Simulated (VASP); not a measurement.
# K7Be2As4 (a cell with a defect): single point with PBEsol

Crystal: K7Be2As4 (a cell with a defect).

```
CELL_PARAMETERS angstrom
2.85982 4.95335 0.00000
-2.85982 4.95335 0.00000
0.00000 -6.60447 17.31791
ATOMIC_POSITIONS crystal
Be 0.01918 0.94012 0.99057
Be 0.97048 0.04282 0.49315
K 0.57983 0.69702 0.42954
K 0.15585 0.29769 0.30569
K 0.70540 0.94848 0.18032
K 0.36621 0.38846 0.56174
K 0.68312 0.57652 0.97292
K 0.23713 0.16577 0.82171
K 0.79107 0.77810 0.68155
As 0.07974 0.05748 0.10911
As 0.86716 0.00998 0.37336
As 0.07491 0.07305 0.61268
As 0.94144 0.85648 0.87162
```

```
Program             : VASP 6.6.1
Task                : single point
Functional          : PBEsol
Potentials or basis : VASP PAW PBE potentials, release 64 (Be, K_sv, As)
Cutoff              : 520 eV
k mesh              : 3 × 3 × 1
Occupations         : methfessel-paxton, width 0.15 eV
Spin                : no spin polarisation
```

```
Pressure               : -0.7 GPa
Largest force          : 0.127 eV/Å
Band gap on the k mesh : none (metal or under the smearing width)
```

Forces on the atoms (eV/Å):
```
Be  -0.028  0.016  0.017
Be   0.009 -0.005  0.010
K    0.004 -0.002 -0.002
K    0.006 -0.003 -0.002
K    0.110 -0.063 -0.002
K    0.001  0.000 -0.003
K   -0.022  0.012 -0.039
K    0.002 -0.001 -0.006
K    0.001 -0.001  0.004
As  -0.093  0.054  0.040
As   0.005 -0.003 -0.039
As   0.004 -0.002  0.050
As   0.003 -0.002 -0.028
```

Stress tensor (GPa, compression positive):
```
-0.80  0.14 -0.23
 0.14 -0.64  0.14
-0.23  0.14 -0.77
```

Levels at points of the mesh, in eV from the Fermi level:
```
           k point  band 40  band 41  band 42  band 43  band 44  band 45  band 46  band 47  band 48  band 49
(0.00, 0.00, 0.00)    -0.68    -0.15    -0.13     0.04     0.07     0.94     1.93     2.22     2.88     3.09
```

Run time: 11 min on 1 thread of Intel(R) Xeon(R) Platinum 8259CL CPU @ 2.50GHz (Skylake/Cascade Lake), with other jobs on the host, peak memory 0.71 GiB.

Caveat: the k mesh is coarse (spacing up to 0.43 Å⁻¹), so the values aren't converged; the PAW data sets were made with another functional, which shifts forces and pressure a little.
